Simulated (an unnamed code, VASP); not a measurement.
# CrBr2: VASP beside the unnamed code, part 2 of 2

One calculation is typed for both programs; each brings its own data sets and cutoff. How far apart do they land? The cell is taken from a series of VASP runs on this material, whose earlier steps may have relaxed, scaled or displaced it; both programs get it as it stands.

VASP 6.6.1 and the unnamed code.

So far: The starting structure; VASP: single point, PBE, DFT+U.

## Step 3: unnamed code: single point, PBE, DFT+U

Level of this step: the unnamed code beside VASP: Kohn-Sham DFT, plane waves, PBE, DFT+U (unnamed code).

The unnamed code runs on its default PAW (the set named soft_2) files.

The same cell, functional, mesh and smearing now go to the unnamed code, which takes its cutoff from its data sets.

The input, input.yaml:

```yaml
crystal:
  lattice:
    - [3.744669, -1.831055, 0.0]
    - [7.489338, 3.66211, 0.0]
    - [-0.726847, 0.0, 6.465946]
  atoms:
    - { symbol: Cr, position: [0.0, 0.0, 0.0], spin: 3.0 }
    - { symbol: Cr, position: [0.0, 0.5, 0.0], spin: -3.0 }
    - { symbol: Br, position: [0.645774, 0.322887, 0.233228] }
    - { symbol: Br, position: [0.645774, 0.822887, 0.233228] }
    - { symbol: Br, position: [0.354226, 0.177113, 0.766772] }
    - { symbol: Br, position: [0.354226, 0.677113, 0.766772] }
hamiltonian:
  xc: pbe
  pseudopotentials: { kind: paw }
  hubbard: { sites: [{ species: Cr, l: d, u_eff: 3.5 }] }
magnetization:
  spin_polarized: true
kpoints:
  mp_grid: { grid: [10, 5, 6] }
scf:
  occupations: { method: fermi_dirac, width: 0.05 }
  n_extra_bands: 10
output:
  forces: true
  stress: true
  eigenvalues: true
  write_density: true
  write_potential: true
  elf: true
  volumetric_format: npy
```

Launch:

```sh
$ dft run input.yaml --threads 4 --pin off --max-ram 9216MiB --backend cpu --events-out ev --progress --plain --runs-dir out
```

Numbers of over 12 decimals in the logs are rounded to 6 here.

Output:

```text
Cr: projections on atomic orbitals take those of the free atom [Ne] 3s2 3p6 3d5 4s1, of charge +0.00 (hamiltonian.pseudopotentials.projection_atoms); the dataset's partial waves leave at most 7.0e-7 of an orbital's norm unspanned inside its sphere
Br: projections on atomic orbitals take those of the free atom [Ar 3d10] 4s2 4p5, of charge +0.00 (hamiltonian.pseudopotentials.projection_atoms); the dataset's partial waves leave at most 2.8e-6 of an orbital's norm unspanned inside its sphere
scf.n_extra_bands = 10 over 28 filled bands (N_el = 56.0): the run solves 38 bands
Engine: dft, aarch64-unknown-linux-gnu
Pseudopotentials: kind: paw
Pseudopotential: Cr, paw, valence charge 14, recommended cutoff 420 eV (normal), Cr.paw
Pseudopotential: Br, paw, valence charge 7, recommended cutoff 420 eV (normal), Br.paw
Functional definition: PBE
  parameter kappa = 0.804
  parameter beta = 0.066725
  exchange = pbe_x(kappa = kappa, mu = beta*pi^2/3)
  correlation = pbe_c(beta = beta)
Crystal: 6 atoms, lattice volume = 177.340 Å³
Basis set: ecut = 420 eV, 3447 PW (Γ), exchange–correlation on 60×120×90 points (8 copies of the dense FFT grid, shifted against one another)
Bands: 38, of which v1, the nominal top of the filled ones, is band 28 counted from 1 (27 counted from 0)
Symmetry: 2 space group operations
Space group: P-1 (ITA 2), of the structure as read, at distance tolerance 5.6e-5 Å
Magnetic group: BNS 2.7 (UNI 7), of the structure as read, at distance tolerance 5.6e-5 Å
k-points: 152 of 300
Non-local potential: Cr, projectors of the file, l = 0: 3, l = 1: 2, l = 2: 3, l = 3: 1
Non-local potential: Br, projectors of the file, l = 0: 2, l = 1: 2, l = 2: 2
PAW form: soft (Blöchl's): semilocal exchange-correlation on the pseudo side does not see the compensation charge
PAW one-centre angular grid: Cr, 590 points (default); XC on 64 Gauss nodes
PAW one-centre angular grid: Br, 110 points (default); XC on 64 Gauss nodes
Initial density: superposition of atomic densities (chi_scale 0.1, normalization cell, long waves kept (reshape's long-wave potential 0.18 eV rms))
Starting moments: Σ|m| = 6 μB on 2 of 6 sites
Starting magnetic order: antiferromagnet; a translation exchanges its spin sublattices: spin-degenerate at every k-point
Initial wavefunctions: pseudopotential atomic-orbital guess
Functional: x = pbe(κ = 0.804, μ = 0.219515), c = pbe(β = 0.066725)
SCF iter   1: F=—  HF=-17890.785242 eV  |F-HF|=—  |Δ(HF+E_count)|=         —  Δρ=5.47e-2 (↑5.47e-2 ↓5.47e-2)  dr2=2.18e1  dr2_m=2.17e0  M=0.000 μB ∫|m|=8.899 μB  β_m=1.00  ethr=3.10e-3  ⟨swp⟩=8.3  Hψ=26981  notcnv=0  defer=17
preconditioner: auto → Resta (q_TF=auto, 2.251 Å⁻¹)  ε∞=5.6  [insulator: Δε(μ)=0.507 eV  Ē_g=8.212 eV  σ=0.050 eV  W_gap=0.99  n_scr=38 (ndim 8)  ℏωp=17.6 eV  f_vac=0.077  D(μ)=0.02/eV (n_scr^D=0)  ε∞_Penn≈5.6]
spin=Collinear: Resta preconditioning applied to the charge; magnetization (m = ρ↑ − ρ↓) channel mixes plain (no charge-response kernel on spin).
SCF iter   2: F=—  HF=-17888.480601 eV  |F-HF|=—  |Δ(HF+E_count)|=    2.30e0  Δρ=1.33e-2 (↑1.33e-2 ↓1.33e-2)  dr2=1.64e0  dr2_m=9.17e-2  M=0.000 μB ∫|m|=8.879 μB  β_m=1.00  ethr=3.10e-3  ⟨swp⟩=3.2  Hψ=13141  notcnv=0  defer=569
SCF iter   3: F=—  HF=-17889.176894 eV  |F-HF|=—  |Δ(HF+E_count)|=   6.96e-1  Δρ=8.78e-3 (↑8.78e-3 ↓8.78e-3)  dr2=6.19e-1  dr2_m=1.20e-2  M=0.000 μB ∫|m|=8.841 μB  β_m=1.00  ethr=2.93e-3  ⟨swp⟩=2.1  Hψ=6432  notcnv=0  defer=564
SCF iter   4: F=—  HF=-17889.479016 eV  |F-HF|=—  |Δ(HF+E_count)|=   3.02e-1  Δρ=2.55e-3 (↑2.55e-3 ↓2.55e-3)  dr2=3.89e-2  dr2_m=2.79e-3  M=0.000 μB ∫|m|=8.823 μB  β_m=0.30  ethr=1.10e-3  ⟨swp⟩=2.7  Hψ=10759  notcnv=0  defer=542
Mixer restart at iter 4: flushing history
spin-set hold released at iteration 4 (site moments contracting): the magnetisation degrees of freedom join the quasi-Newton model from the next iteration; the mixer history was flushed
SCF iter   5: F=—  HF=-17889.687569 eV  |F-HF|=—  |Δ(HF+E_count)|=   2.09e-1  Δρ=2.24e-3 (↑2.24e-3 ↓2.24e-3)  dr2=3.74e-2  dr2_m=1.68e-3  M=0.000 μB ∫|m|=8.752 μB  β_m=0.65  ethr=6.94e-5  ⟨swp⟩=3.2  Hψ=11335  notcnv=0  defer=413
SCF iter   6: F=—  HF=-17889.952839 eV  |F-HF|=—  |Δ(HF+E_count)|=   2.65e-1  Δρ=2.80e-3 (↑2.80e-3 ↓2.80e-3)  dr2=2.83e-2  dr2_m=3.64e-3  M=0.000 μB ∫|m|=8.648 μB  β_m=0.59  ethr=6.68e-5  ⟨swp⟩=3.0  Hψ=10905  notcnv=0  defer=413
SCF iter   7: F=—  HF=-17889.951995 eV  |F-HF|=—  |Δ(HF+E_count)|=   8.43e-4  Δρ=6.90e-4 (↑6.90e-4 ↓6.90e-4)  dr2=1.33e-3  dr2_m=5.04e-4  M=0.000 μB ∫|m|=8.581 μB  β_m=0.80  ethr=5.05e-5  ⟨swp⟩=2.3  Hψ=12146  notcnv=0  defer=382
SCF iter   8: F=—  HF=-17889.954375 eV  |F-HF|=—  |Δ(HF+E_count)|=   2.38e-3  Δρ=1.97e-4 (↑1.97e-4 ↓1.97e-4)  dr2=1.21e-4  dr2_m=4.65e-5  M=0.000 μB ∫|m|=8.555 μB  β_m=0.90  ethr=2.38e-6  ⟨swp⟩=2.0  Hψ=9037  notcnv=0  defer=382
SCF iter   9: F=—  HF=-17889.954680 eV  |F-HF|=—  |Δ(HF+E_count)|=   3.05e-4  Δρ=4.36e-5 (↑4.36e-5 ↓4.36e-5)  dr2=8.32e-6  dr2_m=1.51e-6  M=0.000 μB ∫|m|=8.542 μB  β_m=0.95  ethr=2.16e-7  ⟨swp⟩=2.0  Hψ=9498  notcnv=0  defer=382
SCF iter  10: F=—  HF=-17889.954692 eV  |F-HF|=—  |Δ(HF+E_count)|=   1.18e-5  Δρ=9.42e-6 (↑9.42e-6 ↓9.42e-6)  dr2=9.24e-7  dr2_m=1.32e-8  M=0.000 μB ∫|m|=8.542 μB  β_m=0.97  ethr=1.49e-8  ⟨swp⟩=2.0  Hψ=8612  notcnv=0  defer=382
SCF iter  11: F=—  HF=-17889.954694 eV  |F-HF|=—  |Δ(HF+E_count)|=   1.63e-6  Δρ=6.86e-6 (↑6.86e-6 ↓6.86e-6)  dr2=3.06e-7  dr2_m=2.63e-8  M=0.000 μB ∫|m|=8.542 μB  β_m=0.99  ethr=1.65e-9  ⟨swp⟩=2.7  Hψ=9334  notcnv=0  defer=382
SCF iter  12: F=-17889.954694 eV  HF=-17889.954694 eV  |F-HF|=1.12e-8  |Δ(HF+E_count)|=   1.22e-7  Δρ=2.50e-6 (↑2.50e-6 ↓2.50e-6)  dr2=2.39e-8  dr2_m=4.32e-9  M=0.000 μB ∫|m|=8.542 μB  ethr=1.79e-10  ⟨swp⟩=16.2  Hψ=44049  notcnv=0
SCF 1 converged in 12 iterations: F = -17889.954694 eV  dr2 = 2.39e-8
  greatest PAW one-centre occupation: 1.000 electrons in one spin orbital (limit 2), on the Cr atom at site 1 (counted from 0), in its partial waves of l = 0
SCF converged after 12 iterations
Magnetization: 0.0000 μB (28.0000 up, 28.0000 down)
Absolute magnetization: 8.5324 μB (∫|ρ↑−ρ↓|, with the PAW one-centre terms)
Spin contamination: 4.0867 ħ² per cell (⟨S²⟩ above its minimum at these occupations)
Per-site moments (μB) at R_I (Å): [(3.577083, 1.049847), (-3.577083, 1.049847), (-0.00920093, 1.049847), (0.00920093, 1.049847), (0.00920093, 1.049847), (-0.00920093, 1.049847)]
Free energy (F): -17889.954694 eV
Harris-Foulkes:  -17889.954694 eV  (|F-HF|=1.12e-8)
Internal energy: -17889.954694 eV  (E = F + TS)
E sigma→0 (E₀):  -17889.954694 eV
Fermi energy:    4.342213 eV
--- Per-component energies (eV) ---
  E_band       = -766.978134
  E_kinetic    = 1213.670860
  E_local      = -6307.504386  (includes V_loc(G=0)·N_el)
  E_nonlocal   = 453.235955
  E_hartree    = 2593.713649
  E_xc         = -1331.159050
  E_vxc        = -762.030558  (∫ρ·V_xc dr)
  E_hubbard    = 1.941145  (on-site DFT+U / exact-exchange correction)
  E_vhub       = -12.355238  (the Hubbard potential's part of the band-sum identity)
  E_paw        = -11387.180941  (= ΣΔE_a)
  E_vpaw       = -539.409310  (= ΣTr[D̂ρ^β])
  E_aug_tail   = 0.000703  (compensation charges beyond the density's cutoff)
  E_ewald      = -3126.672629
  E_smearing   = -0.000000  (= −TS)
  E_closure    = -0.000000  (closes the sum)
  Σ components = -17889.954694   (vs F -17889.954694, Δ=0.00e0)
--- Forces (eV/Å), atoms counted from 1 ---
  atom   1  Cr     0.00000000     0.00000000     0.00000000
  atom   2  Cr     0.00000000     0.00000000     0.00000000
  atom   3  Br     0.11197777    -0.00316777     0.15510726
  atom   4  Br     0.11197777    -0.00316777     0.15510726
  atom   5  Br    -0.11197777     0.00316777    -0.15510726
  atom   6  Br    -0.11197777     0.00316777    -0.15510726
  max |Σ_I F_I| component: 1.39e-17 eV/Å
--- Stress (GPa, compression-positive) ---
        0.645214      -0.068898       0.650999
       -0.068906       1.466372      -0.018725
        0.650996      -0.018714       1.452178
  P = ⅓ Tr σ = 1.1879 GPa (11.879 kbar)
--- Band table (eV; the first three rows and the last of 304) ---
  k-point 0 ↑: bands = [... 24 lower, 2.3524, 2.4359, 2.5241, 3.2754, 5.7805, 7.1224, 8.0017, 8.0034, ... 6 higher]
  k-point 1 ↑: bands = [... 24 lower, 2.3217, 2.3495, 2.5182, 3.2727, 5.7977, 7.2986, 8.0122, 8.0391, ... 6 higher]
  k-point 2 ↑: bands = [... 24 lower, 2.2909, 2.3154, 2.4932, 3.2649, 5.8262, 7.5613, 8.0351, 8.1263, ... 6 higher]
  k-point 151 ↓: bands = [... 24 lower, 1.9359, 2.2264, 2.3317, 3.2225, 5.4606, 7.7767, 8.1226, 8.3764, ... 6 higher]
Occupation matrices written to <dir>
```

Elapsed: 31 s, on 4 threads of Arm Neoverse V1, shared host; peak memory 1.9 GiB; 2 min of CPU time.

The column dr2 measures how far the density is from self-consistency, as an energy; F and HF (Harris–Foulkes) agree once it is small.

The run ends at a pressure of 1.19 GPa, with forces up to 0.19 eV/Å.

## Step 4: Differences

Known differences besides the potentials themselves: U acts on the PAW sphere in VASP and on atomic orbitals in the unnamed code, so only states and trends compare; the data sets hold 56 valence electrons in the unnamed code (default PAW (the set named soft_2) files) and 52 in VASP; the cutoff is 420 eV in the unnamed code and 350 eV in VASP; site moments are counted in spheres of each program's own size. Total energies have different zeros and are not compared.

The two programs side by side:

```csv
quantity,unnamed code,VASP,difference
pressure (GPa),1.19,1.20,-0.01
gap on the k mesh (eV),2.060,2.304,-0.244
moment on Cr1 (μB),3.58,3.79,-0.21
moment on Cr2 (μB),-3.58,-3.79,+0.21
```

Forces (eV/Å; atoms numbered as in POSCAR):

```csv
atom,"unnamed code x, y, z","VASP x, y, z"
Cr1,"0.000, 0.000, 0.000","0.000, 0.000, 0.000"
Cr2,"0.000, 0.000, 0.000","0.000, 0.000, 0.000"
Br3,"0.112, -0.003, 0.155","0.171, -0.003, 0.211"
Br4,"0.112, -0.003, 0.155","0.171, -0.003, 0.211"
Br5,"-0.112, 0.003, -0.155","-0.171, 0.003, -0.211"
Br6,"-0.112, 0.003, -0.155","-0.171, 0.003, -0.211"
```

The forces differ by 39 meV/Å r.m.s., which is 30.1 % of the r.m.s. force of 0.13 eV/Å (both taken over all components). A gap on the mesh is an upper bound, since the band edges may lie between its points. The unnamed code's pressure holds a Pulay correction of 0.02 GPa; VASP's holds none.

## Step 5: Summary of results

```yaml
r_m_s_force_difference_single_point_pbe_dft_u: 39 meV/Å
difference_in_gap_on_the_k_mesh_single_point_pbe_dft_u: -0.24 eV
```

What this shows: The r.m.s. force difference is 39 meV/Å (single point, PBE, DFT+U). How closely two codes agree says nothing of how well the functional describes the real material.

[Lines on the potential files, build, host, timing and source positions are cut from VASP's logs without a mark.]

[Logs are printed without paths, hosts, clocks, repeated set-up lines and the standing remarks that a program may print on its own settings, such as how far it seeks lower states.]

[Hosts, paths, dates, database ids (printed as entryN), source tags and the programs' standing remarks are cut or masked in the printed files.]
